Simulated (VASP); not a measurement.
**YMg7: single point with r2SCAN**

YMg7:

```xyz
8
Lattice="0.0000 4.6188 4.6188 4.6188 0.0000 4.6188 4.6188 4.6188 0.0000" Properties=species:S:1:pos:R:3 pbc="T T T"
Y     0.0000    0.0000    0.0000
Mg    4.6188    4.6188    4.6188
Mg    2.3094    2.3094    0.0000
Mg    2.3094    4.6188    2.3094
Mg    4.6188    2.3094    2.3094
Mg    2.3094    2.3094    4.6188
Mg    2.3094    0.0000    2.3094
Mg    0.0000    2.3094    2.3094
```

```yaml
Program: VASP 6.6.1
Task: single point
Functional: r2SCAN
Potentials_or_basis: VASP PAW PBE potentials, release 64 (Y_sv, Mg)
Cutoff: 520 eV
k_mesh: 8 × 8 × 8
Occupations: gaussian, width 0.1 eV
Spin: no spin polarisation
Dipole_correction: no
Further_INCAR_settings: ALGO = Normal; EDIFF = 1e-06; NBANDS = 22
```

The pressure is -0.2 GPa.

Levels at points of the mesh, in eV from the Fermi level:
```csv
k point,band 9,band 10,band 11,band 12,band 13,band 14,band 15,band 16,band 17,band 18
"(0.00, 0.00, 0.00)",-1.62,-1.33,-1.33,-1.33,-0.32,-0.21,-0.21,0.33,0.33,0.33
"(0.50, 0.00, 0.00)",-1.84,-1.52,-1.35,-1.35,0.12,0.12,1.94,1.94,2.33,2.36
"(0.50, 0.50, 0.00)",-2.94,-2.68,0.23,0.23,0.45,2.07,2.16,2.16,2.31,2.51
```

Wall time 9.1 min on 1 thread of Intel Xeon 6975P-C, with other jobs on the host, peak memory 0.47 GiB.

Caveat: the PAW data sets were made with another functional, which shifts forces and pressure a little.
